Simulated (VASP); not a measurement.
# YPb3 (Pm-3m) in VASP: single point with r2SCAN

Aim: the single point of YPb3 with r2SCAN.

Everything below comes from runs of VASP 6.6.1. Logs are shortened: lines on timing, memory, paths and dates and some standing lists are left out, and cuts for length are marked.

### Step 1. The cell of the first run

The structure is cubic, space group Pm-3m (No. 221). The conventional cell has a = 5.018 Å, b = 5.018 Å, c = 5.018 Å, α = 90.00°, β = 90.00°, γ = 90.00°. Y (site symmetry m-3m) has 12 Pb at 3.55 Å within 4.7 Å. Pb (site symmetry 4/mmm) has 4 Y at 3.55 Å and 8 Pb at 3.55 Å within 4.7 Å.

### Step 2. Single point, r2SCAN (31.59 Å³/atom)

POSCAR

```
YPb3
1.0
    5.0179954567      0.0000000000      0.0000000000
    0.0000000000      5.0179954567      0.0000000000
    0.0000000000      0.0000000000      5.0179954567
Y Pb
1 3
Direct
    0.0000000000      0.0000000000      0.0000000000
    0.0000000000      0.5000000000      0.5000000000
    0.5000000000      0.0000000000      0.5000000000
    0.5000000000      0.5000000000      0.0000000000
```

INCAR.step1

```
SYSTEM = YPb3
  ALGO = Normal
  EDIFF = 1E-4
  ENCUT = 520
  GGA = PE
  ISMEAR = 0
  LASPH = .TRUE.
  LCHARG = .FALSE.
  LREAL = .FALSE.
  LWAVE = .TRUE.
  NBANDS = 34
  NELM = 60
  PREC = Accurate
  SIGMA = 0.1
```

INCAR.step2

```
SYSTEM = YPb3
  ALGO = Normal
  EDIFF = 1E-6
  ENCUT = 520
  ISIF = 2
  ISMEAR = 0
  ISTART = 1
  LASPH = .TRUE.
  LCHARG = .FALSE.
  LMIXTAU = .TRUE.
  LREAL = .FALSE.
  LWAVE = .FALSE.
  METAGGA = R2SCAN
  NBANDS = 34
  NELM = 60
  PREC = Accurate
  SIGMA = 0.1
```

KPOINTS

```
k-points
0
G
  10 10 10
  0 0 0
```

Potentials or basis: VASP PAW PBE potentials, release 64 (Y_sv, Pb_d).

The run is started by

```console
cat potpaw_PBE.64/Y_sv/POTCAR potpaw_PBE.64/Pb_d/POTCAR > POTCAR
cp INCAR.step1 INCAR
mpirun -np 1 vasp_std > vasp.out
cp INCAR.step2 INCAR
mpirun -np 1 vasp_std > vasp.out
```

OUTCAR:

```text
SYSTEM = YPb3
   EDIFF = 1E-6
   ENCUT = 520
   ISIF = 2
   ISMEAR = 0
   ISTART = 1
   LASPH = .TRUE.
   LREAL = .FALSE.
   METAGGA = R2SCAN
   NELM = 60
   PREC = Accurate

 ion  position               nearest neighbor table
   1  0.000  0.000  0.000-   2 3.55   3 3.55   4 3.55   2 3.55   3 3.55   2 3.55   4 3.55   2 3.55
                             3 3.55   4 3.55   3 3.55   4 3.55
   2  0.000  0.500  0.500-   1 3.55   3 3.55   4 3.55   1 3.55   4 3.55   1 3.55   3 3.55   1 3.55
                             3 3.55   4 3.55   4 3.55   3 3.55
   3  0.500  0.000  0.500-   1 3.55   2 3.55   4 3.55   1 3.55   4 3.55   2 3.55   4 3.55   4 3.55
                             1 3.55   2 3.55   1 3.55   2 3.55
   4  0.500  0.500  0.000-   1 3.55   2 3.55   3 3.55   2 3.55   3 3.55   1 3.55   3 3.55   3 3.55
                             1 3.55   2 3.55   2 3.55   1 3.55

  LATTYP: Found a simple cubic cell.
 ALAT       =     5.0179954567

  Lattice vectors:

 A1 = (   5.0179954567,   0.0000000000,   0.0000000000)
 A2 = (   0.0000000000,   5.0179954567,   0.0000000000)
 A3 = (   0.0000000000,   0.0000000000,   5.0179954567)

Analysis of symmetry for initial positions (statically):
=====================================================================
 Subroutine PRICEL returns:
 Original cell was already a primitive cell.

 Routine SETGRP: Setting up the symmetry group for a
 simple cubic supercell.

 Subroutine GETGRP returns: Found 48 space group operations
 (whereof 48 operations were pure point group operations)
 out of a pool of 48 trial point group operations.

The static configuration has the point symmetry O_h .

Analysis of symmetry for dynamics (positions and initial velocities):
=====================================================================
 Subroutine PRICEL returns:
 Original cell was already a primitive cell.

 Routine SETGRP: Setting up the symmetry group for a
 simple cubic supercell.

 Subroutine GETGRP returns: Found 48 space group operations
 (whereof 48 operations were pure point group operations)
 out of a pool of 48 trial point group operations.

The dynamic configuration has the point symmetry O_h .

 Subroutine INISYM returns: Found 48 space group operations
 (whereof 48 operations are pure point group operations),
 and found     1 'primitive' translations

----------------------------------------------------------------------------------------

                                     Primitive cell

  volume of cell :     126.3545

  direct lattice vectors                    reciprocal lattice vectors
     5.017995457  0.000000000  0.000000000     0.199282763  0.000000000  0.000000000
     0.000000000  5.017995457  0.000000000     0.000000000  0.199282763  0.000000000
     0.000000000  0.000000000  5.017995457     0.000000000  0.000000000  0.199282763

  length of vectors
     5.017995457  5.017995457  5.017995457     0.199282763  0.199282763  0.199282763

  position of ions in fractional coordinates (direct lattice)
     0.000000000  0.000000000  0.000000000
     0.000000000  0.500000000  0.500000000
     0.500000000  0.000000000  0.500000000
     0.500000000  0.500000000  0.000000000

  ion indices of the primitive-cell ions
   primitive index   ion index
                 1           1
                 2           2
                 3           3
                 4           4

----------------------------------------------------------------------------------------

 KPOINTS: k-points

Automatic generation of k-mesh.
 Grid dimensions read from file:
 generate k-points for:   10   10   10

 Generating k-lattice:

  Cartesian coordinates                     Fractional coordinates (reciprocal lattice)
     0.019928276  0.000000000  0.000000000     0.100000000  0.000000000  0.000000000
     0.000000000  0.019928276  0.000000000     0.000000000  0.100000000  0.000000000
     0.000000000  0.000000000  0.019928276     0.000000000  0.000000000  0.100000000

  Length of vectors
     0.019928276  0.019928276  0.019928276

  Shift w.r.t. Gamma in fractional coordinates (k-lattice)
     0.000000000  0.000000000  0.000000000

 Subroutine IBZKPT returns following result:
 ===========================================

 Found     56 irreducible k-points:

 Following reciprocal coordinates:
            Coordinates               Weight
  0.000000  0.000000  0.000000      1.000000
  0.100000  0.000000  0.000000      6.000000
  0.200000  0.000000  0.000000      6.000000
  0.300000  0.000000  0.000000      6.000000
  0.400000  0.000000  0.000000      6.000000
  0.500000  0.000000  0.000000      3.000000
[... 16 lines left out ...]
  0.200000  0.100000  0.100000     24.000000
  0.300000  0.100000  0.100000     24.000000
 [... further k-points ...]
   k-points           NKPTS =     56   k-points in BZ     NKDIM =     56   number of bands    NBANDS=     34
   number of dos      NEDOS =    301   number of ions     NIONS =      4
   total plane-waves  NPLWV =  64000
   dimension x,y,z NGX =    40 NGY =   40 NGZ =   40
   dimension x,y,z NGXF=    80 NGYF=   80 NGZF=   80
   ions per type =               1   3
   NGX,Y,Z   is equivalent  to a cutoff of  13.25, 13.25, 13.25 a.u.
   NGXF,Y,Z  is equivalent  to a cutoff of  26.50, 26.50, 26.50 a.u.
 SYSTEM =  YPb3
   PREC   = accura    normal or accurate (medium, high low for compatibility)
   ISTART =      1    job   : 0-new  1-cont  2-samecut
   ICHARG =      0    charge: 1-file 2-atom 10-const
   ISPIN  =      1    spin polarized calculation?
   LNONCOLLINEAR =      F non collinear calculations
   LSORBIT =      F    spin-orbit coupling
   LASPH  =      T    aspherical Exc in radial PAW
   ENCUT  =  520.0 eV  38.22 Ry    6.18 a.u.   9.33  9.33  9.33*2*pi/ulx,y,z
   NELM   =     60;   NELMIN=  2; NELMDL=  0     # of ELM steps
   EDIFF  = 0.1E-05   stopping-criterion for ELM
   LREAL  =      F    real-space projection
   EDIFFG = 0.1E-04   stopping-criterion for IOM
   NSW    =      0    number of steps for IOM
   IBRION =     -1    ionic relax: 0-MD 1-quasi-New 2-CG
   NFREE  =      0    steps in history (QN), initial steepest desc. (CG)
   ISIF   =      2    stress and relaxation
   ISYM   =      2    0-nonsym 1-usesym 2-fastsym
   POTIM  = 0.5000    time-step for ionic-motion
   TEBEG  =    0.0;   TEEND  =   0.0 temperature during run
   PSTRESS=    0.0 pullay stress
   NELECT =      53.0000    total number of electrons
   NUPDOWN=      -1.0000    fix difference up-down
   EMIN   =  10.00;   EMAX   =-10.00  energy-range for DOS
   EFERMI =   0.00;   METHOD = LEGACY
   ISMEAR =     0;   SIGMA  =   0.10  broadening in eV -4-tet -1-fermi 0-gaus
   EFERMI_NEDOS =   21; number of points for ismear=-14 and -15
   IALGO  =     38    algorithm
   IMIX   =      4    mixing-type and parameters
     AMIX     =   0.40;   BMIX     =  1.00
     AMIX_MAG =   1.60;   BMIX_MAG =  1.00
  volume/ion in A,a.u.               =      31.59       213.17
  Fermi-wavevector in a.u.,A,eV,Ry     =   1.225471  2.315805 20.432960  1.501780
  Thomas-Fermi vector in A             =   2.360508
   LORBIT       =      0    0 simple, 1 ext, 2 COOP (PROOUT), +10 PAW based schemes
   METAGGA = R2SCAN    functional components
   LHFCALC =     F    Hartree Fock is set to
   AEXX    =    0.0000 exact exchange contribution
   IVDW    =     0    specifies the selected vdW correction
   LEPSILON=     F    determine dielectric tensor
   LRPA    =     F    only Hartree local field effects (RPA)
 non-spin polarized calculation
 Gauss-broadening in eV      SIGMA  =   0.10
  energy-cutoff  :      520.00
  volume of cell :      126.35
 maximum number of plane-waves:      3448
 NGX is ok and might be reduce to    40
   NGX = 19   NGY = 19   NGZ = 19

 number of electron      53.0000014 magnetization

 Free energy of the ion-electron system (eV)
  ---------------------------------------------------
  ext. energy  EPLUGINS =         0.00000000
  ---------------------------------------------------
  free energy    TOTEN  =      -190.45807977 eV

  energy without entropy =     -190.44776213  energy(sigma->0) =     -190.45292095

 E-fermi :   6.1144     XC(G=0): -10.6180

 val. band max:        6.0756553642   @ k =   0.5000   0.3000   0.1000
 cond. band min:       6.1187746026   @ k =   0.1000   0.1000   0.1000
 fundamental gap:      0.0431192384
 Fermi energy:         6.1143571191

 k-point     1 :       0.0000    0.0000    0.0000
  band No.  band energies     occupation
      1     -39.4681      2.00000
      2     -18.7438      2.00000
      3     -18.7438      2.00000
      4     -18.7438      2.00000
      5     -11.5421      2.00000
      6     -11.5421      2.00000
[... 26 lines left out ...]
     33       7.9586      0.00000
     34       7.9586      0.00000

 k-point     2 :       0.1000    0.0000    0.0000
  band No.  band energies     occupation
      1     -39.4681      2.00000
      2     -18.7450      2.00000
      3     -18.7439      2.00000
      4     -18.7439      2.00000
      5     -11.5407      2.00000
      6     -11.5334      2.00000
[... 26 lines left out ...]
     33       8.4670      0.00000
     34       8.8032      0.00000

 k-point     3 :       0.2000    0.0000    0.0000
  band No.  band energies     occupation
      1     -39.4681      2.00000
      2     -18.7480      2.00000
      3     -18.7441      2.00000
      4     -18.7441      2.00000
      5     -11.5368      2.00000
      6     -11.5135      2.00000
[... 26 lines left out ...]
     33       9.0476      0.00000
     34       9.2757      0.00000
[... 704 lines left out ...]
 k-point    23 :       0.2000    0.1000    0.1000
  band No.  band energies     occupation
      1     -39.4680      2.00000
      2     -18.7482      2.00000
      3     -18.7454      2.00000
      4     -18.7449      2.00000
      5     -11.5249      2.00000
      6     -11.5094      2.00000
[... 26 lines left out ...]
     33       9.0692      0.00000
     34       9.6282      0.00000

 k-point    24 :       0.3000    0.1000    0.1000
  band No.  band energies     occupation
      1     -39.4680      2.00000
      2     -18.7517      2.00000
      3     -18.7456      2.00000
      4     -18.7451      2.00000
      5     -11.5182      2.00000
      6     -11.4869      2.00000
[... 26 lines left out ...]
     33       9.4012      0.00000
     34       9.5277      0.00000

 [... further k-points ...]

------------------------ aborting loop because EDIFF is reached ----------------------------------------

  FORCE on cell =-STRESS in cart. coord.  units (eV):
  Direction    XX          YY          ZZ          XY          YZ          ZX
  --------------------------------------------------------------------------------------
  -------------------------------------------------------------------------------------
  Total       -3.3351238     -3.3351238     -3.3351238      0.0000000      0.0000000     -0.0000000
  in kB      -42.2894218    -42.2894218    -42.2894218      0.0000000      0.0000000     -0.0000000
  external PRESSURE =     -42.2894218 kB  Pullay stress =       0.0000000 kB

 VOLUME and BASIS-vectors are now :
 -----------------------------------------------------------------------------
  energy-cutoff  :      520.00
  volume of cell :      126.35
      direct lattice vectors                 reciprocal lattice vectors
     5.017995457  0.000000000  0.000000000     0.199282763  0.000000000  0.000000000
     0.000000000  5.017995457  0.000000000     0.000000000  0.199282763  0.000000000
     0.000000000  0.000000000  5.017995457     0.000000000  0.000000000  0.199282763

 POSITION                                       TOTAL-FORCE (eV/Angst)
 -----------------------------------------------------------------------------------
      0.00000      0.00000      0.00000         0.000000      0.000000      0.000000
      0.00000      2.50900      2.50900         0.000000      0.000000      0.000000
      2.50900      0.00000      2.50900         0.000000      0.000000      0.000000
      2.50900      2.50900      0.00000         0.000000      0.000000      0.000000
 -----------------------------------------------------------------------------------
    total drift:                               -0.000000     -0.000000     -0.000000

  FREE ENERGIE OF THE ION-ELECTRON SYSTEM (eV)
  ---------------------------------------------------
  free  energy   TOTEN  =      -190.4580797749 eV

  energy  without entropy=     -190.4477621263  energy(sigma->0) =     -190.45292095
```

Run time: 14 min. Hardware: 1 thread of Intel Xeon (Emerald Rapids), shared host; peak memory 0.42 GiB.

Results:

```yaml
Free_energy: -190.4581 eV
Pressure: -4.2 GPa
Band_gap_on_the_k_mesh: zero (an odd number of electrons rules out a gap without spin polarisation)
```

Levels at points of the mesh, in eV from the Fermi level:
```
           k point  band 24  band 25  band 26  band 27  band 28  band 29
(0.00, 0.00, 0.00)    -2.72    -2.72     1.41     1.41     1.41     1.42
(0.50, 0.00, 0.00)    -2.24    -1.43    -1.01    -0.16    -0.16     1.01
(0.50, 0.50, 0.00)    -1.16    -1.16    -1.04     0.04     0.04     0.44
(0.50, 0.50, 0.50)    -3.37    -3.37    -3.37     0.85     2.16     2.16
```

Caveat: the cell stands under tension; the PAW data sets were made with another functional, which shifts forces and pressure a little; spin-orbit coupling is left out, which moves the levels of the heavy elements.

The gap in the log of VASP goes by the Fermi energy; the results here count the filled bands.